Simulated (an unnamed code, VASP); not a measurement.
# FeGe: VASP beside the unnamed code

Wanted: the spread between two codes on one cell, functional and k mesh.

Calculated with the unnamed code; plane waves, with VASP 6.6.1 beside it; zone-centre phonons at LDA, DFT+U.

**1. The structure**

The structure is hexagonal, space group P6/mmm (No. 191). The conventional cell has a = 5.009 Å, b = 5.009 Å, c = 4.140 Å, α = 90.00°, β = 90.00°, γ = 120.00°. Nearest to Ge lie 6 Fe at 2.52 Å. Nearest to Ge lie 6 Fe at 2.50 Å. Nearest to Fe lie 4 Fe at 2.50 Å and 6 Ge at 2.50 to 2.52 Å. Farther neighbours are not listed.

**2. The unnamed code: zone-centre phonons, LDA, DFT+U**

The unnamed code runs on its default PAW (the set named soft_2) files.

Second derivatives magnify differences that forces hide, and they need a tight electronic threshold.

input.yaml

```yaml
crystal:
  lattice:
    - [5.0093881021, 0.0, 0.0]
    - [-2.5046940511, 4.3382573538, 0.0]
    - [0.0, 0.0, 4.1396912503]
  atoms:
    - { symbol: Ge, position: [0.6666666667, 0.3333333333, 0.5] }
    - { symbol: Ge, position: [0.3333333333, 0.6666666667, 0.5] }
    - { symbol: Ge, position: [0.0, 0.0, 0.0] }
    - { symbol: Fe, position: [0.0, 0.5, 0.0], spin: 3.0 }
    - { symbol: Fe, position: [0.5, 0.5, 0.0], spin: 3.0 }
    - { symbol: Fe, position: [0.5, 0.0, 0.0], spin: 3.0 }
hamiltonian:
  xc: lda
  pseudopotentials: { kind: paw }
  hubbard: { sites: [{ species: Fe, l: d, u_eff: 5.3 }] }
magnetization:
  spin_polarized: true
kpoints:
  mp_grid: { grid: [8, 8, 10] }
scf:
  occupations: { method: methfessel_paxton, width: 0.15 }
phonons:
  method: dfpt
  qpoints: [[0, 0, 0]]
```

Command:

```sh
$ dft run input.yaml --threads 4 --pin off --max-ram 9216MiB --backend cpu --events-out ev --progress --plain --runs-dir out
```

Numbers of over 12 decimals in the logs are rounded to 6 here.

The log of the run:

```text
Ge: projections on atomic orbitals take those of the free atom [Ar] 3d10 4s2 4p2, of charge +0.00 (hamiltonian.pseudopotentials.projection_atoms); the dataset's partial waves leave at most 1.2e-6 of an orbital's norm unspanned inside its sphere
Fe: projections on atomic orbitals take those of the free atom [Ne] 3s2 3p6 3d6 4s2, of charge +0.00 (hamiltonian.pseudopotentials.projection_atoms); the dataset's partial waves leave at most 1.1e-6 of an orbital's norm unspanned inside its sphere
Engine: dft, aarch64-unknown-linux-gnu
Pseudopotentials: kind: paw
Pseudopotential: Ge, paw, valence charge 14, recommended cutoff 420 eV (normal), Ge.paw
Pseudopotential: Fe, paw, valence charge 16, recommended cutoff 420 eV (normal), Fe.paw
Functional definition: SPW92
  exchange = slater_x
  correlation = pw_c
Crystal: 6 atoms, lattice volume = 89.964 Å³
Basis set: ecut = 420 eV, 1747 PW (Γ), exchange–correlation on 72×72×60 points (8 copies of the dense FFT grid, shifted against one another)
Bands: 60, of which v1, the nominal top of the filled ones, is band 45 counted from 1 (44 counted from 0)
Symmetry: 24 space group operations
Space group: P6/mmm (ITA 191), of the structure as read, at distance tolerance 4.5e-5 Å
Magnetic group: BNS 191.233 (UNI 1463), of the structure as read, at distance tolerance 4.5e-5 Å
k-points: 60 of 640
Non-local potential: Ge, projectors of the file, l = 0: 2, l = 1: 2, l = 2: 3, l = 3: 1
Non-local potential: Fe, projectors of the file, l = 0: 3, l = 1: 2, l = 2: 3, l = 3: 1
PAW form: soft (Blöchl's): semilocal exchange-correlation on the pseudo side does not see the compensation charge
PAW frozen core: Ge, regenerated for the run's functional, and the local potential with it (the file was generated under x = pbe(κ = 0.804, μ = 0.219515), c = pbe(β = 0.066725))
PAW frozen core: Fe, regenerated for the run's functional, and the local potential with it (the file was generated under x = pbe(κ = 0.804, μ = 0.219515), c = pbe(β = 0.066725))
PAW one-centre angular grid: Ge, 590 points (default); XC on 64 Gauss nodes
PAW one-centre angular grid: Fe, 590 points (default); XC on 64 Gauss nodes
Initial density: superposition of atomic densities (chi_scale 0.1, normalization cell)
Starting moments: Σ|m| = 9 μB on 3 of 6 sites
Initial wavefunctions: pseudopotential atomic-orbital guess
Functional: x = slater, c = lda
SCF 1 converged in 26 iterations: F = -25896.879371 eV  dr2 = 8.40e-9
  greatest PAW one-centre occupation: 1.005 electrons in one spin orbital (limit 2), on the Fe atom at site 4 (counted from 0), in its partial waves of l = 1
Initial density: read from a saved state, or passed on in memory by an earlier SCF of this step, an earlier step, the calling program or the single point that the run made first
Starting moments: Σ|m| = 9 μB on 3 of 6 sites; this step starts from the density that it was given
Initial wavefunctions: those read from a saved state, or passed on in memory by an earlier step or the calling program
SCF 2 converged in 4 iterations: F = -25896.918860 eV  dr2 = 2.34e-6
  greatest PAW one-centre occupation: 1.005 electrons in one spin orbital (limit 2), on the Fe atom at site 5 (counted from 0), in its partial waves of l = 1
Symmetry: 12 space group operations
k-points: 72 of 640
k-points: 324 of 640 (irreducible under 1 space group operation, time reversal used)
Stability of the state it starts from, as read at its close in the collinear treatment: not read, because cold or Methfessel-Paxton smearing, or corrected tetrahedra, fill the levels in a way that the test cannot read (fill_not_monotonic); its run was given moments
iter 1 solved again at ethr=6.99e-8 eV; its pass at ethr=3.10e-3 eV (dr2=6.29e-5 eV) is discarded
SCF iter   1: F=—  HF=-25896.879372 eV  |F-HF|=—  |Δ(HF+E_count)|=         —  Δρ=2.86e-6 (↑9.92e-7 ↓2.86e-6)  dr2=7.99e-9  dr2_m=1.38e-9  M=8.093 μB ∫|m|=8.923 μB  β_m=0.30  ethr=6.99e-8  ⟨swp⟩=3.9  Hψ=224240  notcnv=0
eigensolver tolerance schedule: the retry pair's looser diagonalisation over-reported the residual by 7878.09 of it (diagonalisation noise at 0.22 of the residual, at the tolerance the schedule requests for it); recorded, not acted on — ethr = c·dr2/N_el stays at c = 1.0e-1
preconditioner: auto → Kerker (q_TF=auto, 2.728 Å⁻¹)  [metal: Δε(μ)=0.022 eV  Ē_g=18.598 eV  σ=0.150 eV  W_gap=0.12  n_scr=26 (ndim 8)  ℏωp=31.8 eV  f_vac=0.023  D(μ)=2.80/eV (n_scr^D=20)]
spin=Collinear: Kerker preconditioning applied to the charge; magnetization (m = ρ↑ − ρ↓) channel mixes plain (no charge-response kernel on spin).
SCF iter   2: F=—  HF=-25896.879371 eV  |F-HF|=—  |Δ(HF+E_count)|=   4.42e-7  S|Δr|=    0.00e0  Δρ=2.16e-6 (↑4.92e-7 ↓2.16e-6)  dr2=2.61e-9  dr2_m=9.81e-10  M=8.093 μB ∫|m|=8.923 μB  β_m=0.65  ethr=8.87e-12  ⟨swp⟩=3.0  Hψ=76959  notcnv=0
SCF iter   3: F=—  HF=-25896.879371 eV  |F-HF|=—  |Δ(HF+E_count)|=   5.79e-9  S|Δr|=    0.00e0  Δρ=1.45e-6 (↑7.29e-7 ↓1.45e-6)  dr2=2.12e-9  dr2_m=3.57e-10  M=8.093 μB ∫|m|=8.923 μB  β_m=0.71  ethr=2.90e-12  ⟨swp⟩=2.5  Hψ=67957  notcnv=0
SCF iter   4: F=—  HF=-25896.879371 eV  |F-HF|=—  |Δ(HF+E_count)|=   3.23e-9  S|Δr|=    0.00e0  Δρ=9.80e-7 (↑4.36e-7 ↓9.80e-7)  dr2=1.21e-9  dr2_m=9.61e-11  M=8.093 μB ∫|m|=8.922 μB  β_m=0.85  ethr=2.36e-12  ⟨swp⟩=2.0  Hψ=66459  notcnv=0
SCF iter   5: F=—  HF=-25896.879371 eV  |F-HF|=—  |Δ(HF+E_count)|=  3.24e-10  S|Δr|=    0.00e0  Δρ=3.21e-7 (↑3.21e-7 ↓3.01e-7)  dr2=1.91e-10  dr2_m=1.01e-11  M=8.093 μB ∫|m|=8.922 μB  β_m=0.79  ethr=1.34e-12  ⟨swp⟩=2.9  Hψ=68806  notcnv=0
SCF iter   6: F=—  HF=-25896.879371 eV  |F-HF|=—  |Δ(HF+E_count)|=  4.00e-11  S|Δr|=    0.00e0  Δρ=1.10e-7 (↑1.10e-7 ↓1.02e-7)  dr2=9.74e-12  dr2_m=3.61e-12  M=8.093 μB ∫|m|=8.922 μB  β_m=0.78  ethr=1.00e-12  ⟨swp⟩=4.2  Hψ=162355  notcnv=0
SCF iter   7: F=—  HF=-25896.879371 eV  |F-HF|=—  |Δ(HF+E_count)|=  7.28e-12  S|Δr|=    0.00e0  Δρ=8.93e-8 (↑8.93e-8 ↓7.29e-8)  dr2=1.49e-11  dr2_m=5.05e-13  M=8.093 μB ∫|m|=8.922 μB  β_m=0.89  ethr=1.00e-12  ⟨swp⟩=5.0  Hψ=135608  notcnv=0
SCF iter   8: F=-25896.879371 eV  HF=-25896.879371 eV  |F-HF|=3.64e-12  |Δ(HF+E_count)|=  7.28e-12  S|Δr|=    0.00e0  Δρ=9.93e-9 (↑7.08e-9 ↓9.93e-9)  dr2=9.06e-14  dr2_m=2.98e-14  M=8.093 μB ∫|m|=8.922 μB  ethr=1.00e-12  ⟨swp⟩=4.0  Hψ=143827  notcnv=0
SCF 3 converged in 8 iterations: F = -25896.879371 eV  dr2 = 9.06e-14
this state was not tested for a lower state beside it, because cold or Methfessel-Paxton smearing, or corrected tetrahedra, fill the levels in a way that the test cannot read (fill_not_monotonic; see scf.lower_state_search)
DFPT response loops at Γ: preconditioner auto → Kerker (q_TF=auto, 2.728 Å⁻¹) (partly filled bands, converged f_vac=0.023); β = 1.00, the filter's whole step (`scf.mixing.beta` (0.30) is not read by the response loops under this deck's `scf.mixing.preconditioner`; to damp them name `kerker` or `kerker_dos`, under which they read `scf.mixing.beta`, and type it under 1.00, their step now; both keys bind the ground state too); Broyden in place of MSR1
SCF converged after 8 iterations
Magnetization: 8.0932 μB (49.0466 up, 40.9534 down)
Absolute magnetization: 8.9291 μB (∫|ρ↑−ρ↓|, with the PAW one-centre terms)
Spin contamination: 0.5770 ħ² per cell (⟨S²⟩ above its minimum at these occupations)
Per-site moments (μB) at R_I (Å): [(-0.045263, 1.041546), (-0.045263, 1.041546), (-0.116987, 1.033186), (2.771939, 1.033186), (2.771939, 1.033186), (2.771939, 1.033186)]
Free energy (F): -25896.879371 eV
Harris-Foulkes:  -25896.879371 eV  (|F-HF|=3.64e-12)
Internal energy: -25896.876363 eV  (E = F + TS)
E sigma→0 (E₀):  -25896.878619 eV
Entropy (-TS):   -0.003008 eV (-0.501 meV/atom)
Fermi energy:    14.012848 eV
--- Per-component energies (eV) ---
  E_band       = -1134.302739
  E_kinetic    = 1391.179448
  E_local      = -14469.946203  (includes V_loc(G=0)·N_el)
  E_nonlocal   = 1947.914791
  E_hartree    = 6270.549304
  E_xc         = -577.544870
  E_vxc        = -650.843527  (∫ρ·V_xc dr)
  E_hubbard    = 7.894890  (on-site DFT+U / exact-exchange correction)
  E_vhub       = -38.046963  (the Hubbard potential's part of the band-sum identity)
  E_paw        = -9747.816144  (= ΣΔE_a)
  E_vpaw       = -1855.661912  (= ΣTr[D̂ρ^β])
  E_aug_tail   = 0.003036  (compensation charges beyond the density's cutoff)
  E_ewald      = -10726.040201
  E_core_change = 6.929586  (= ΣΔE_core)
  E_smearing   = -0.003008  (= −TS)
  E_closure    = 0.000000  (closes the sum)
  Σ components = -25896.879371   (vs F -25896.879371, Δ=0.00e0)
--- Band table (eV; the first three rows and the last of 648) ---
  k-point 0 ↑: bands = [... 41 lower, 9.6113, 9.6113, 10.5332, 10.8532, 10.8532, 10.9784, 11.6357, 13.4152, ... 11 higher]
  k-point 1 ↑: bands = [... 41 lower, 9.6036, 9.6036, 10.0315, 10.9462, 10.9462, 10.9784, 11.9772, 13.2784, ... 11 higher]
  k-point 2 ↑: bands = [... 41 lower, 9.4788, 9.5848, 9.5848, 10.9785, 11.1917, 11.1917, 12.3947, 12.8839, ... 11 higher]
  k-point 323 ↓: bands = [... 41 lower, 14.5098, 14.7924, 14.7996, 14.9387, 15.8065, 16.0054, 16.6306, 16.6640, ... 11 higher]
Occupation matrices written to <dir>
--- Phonons (Γ-DFPT): 6 representative perturbations + reference, on 324 of 640 k-points (Σ response iterations 54) ---
  k mesh reduced under 1 symmetry operation, with k and −k counted as one. Each operation leaves every solved perturbation unchanged. A smaller set is not considered because the run has a Hubbard term
  ASR residual: 8.288e-5 → 0.000e0 eV/Å²; symmetrization residual: 3.475e-5 eV/Å²
  ASR residual per site (eV/Å²): 3.98e-5 3.98e-5 1.26e-5 8.29e-5 8.29e-5 8.29e-5
  Γ frequencies (cm⁻¹): 0.00 0.00 0.00 64.60 118.68 118.68 135.75 135.75 188.28 188.28 197.00 203.86 203.86 230.34 310.16 321.61 321.61 331.75
  non-analytic LO–TO correction: not included (Born effective charges unavailable; polar crystals: no LO–TO splitting at Γ)
--- Phonons (arbitrary-q DFPT): 1 explicit q-point ---
  q = [0, 0, 0] (of the zone-centre solve; hermiticity 5.33e-6, symmetrization 7.37e-7): -0.00 -0.00 0.00 64.60 118.68 118.68 135.75 135.75 188.28 188.28 197.00 203.86 203.86 230.34 310.16 321.61 321.61 331.75
  sum rule: each row above includes the acoustic sum rule's correction from the zone centre's row sums; it moved no ω² by more than (0.64 cm⁻¹)²
```

Run time: 32 min. Hardware: 4 threads of Arm Neoverse V1, shared host; peak memory 6.9 GiB; 2 h of CPU time.

Reading the cycles: dr2 is the Hartree energy of the density residual (eV), the measure of convergence; HF is the Harris–Foulkes estimate of the energy, which meets the free energy F at convergence.

(Part 1 of 2 ends here.)

[Lines on the potential files, build, host, timing and source positions are cut from VASP's logs without a mark.]

[Logs are printed without paths, hosts, clocks, repeated set-up lines and the standing remarks that a program may print on its own settings, such as how far it seeks lower states.]

[Hosts, paths, dates, database ids (printed as entryN), source tags and the programs' standing remarks are cut or masked in the printed files.]
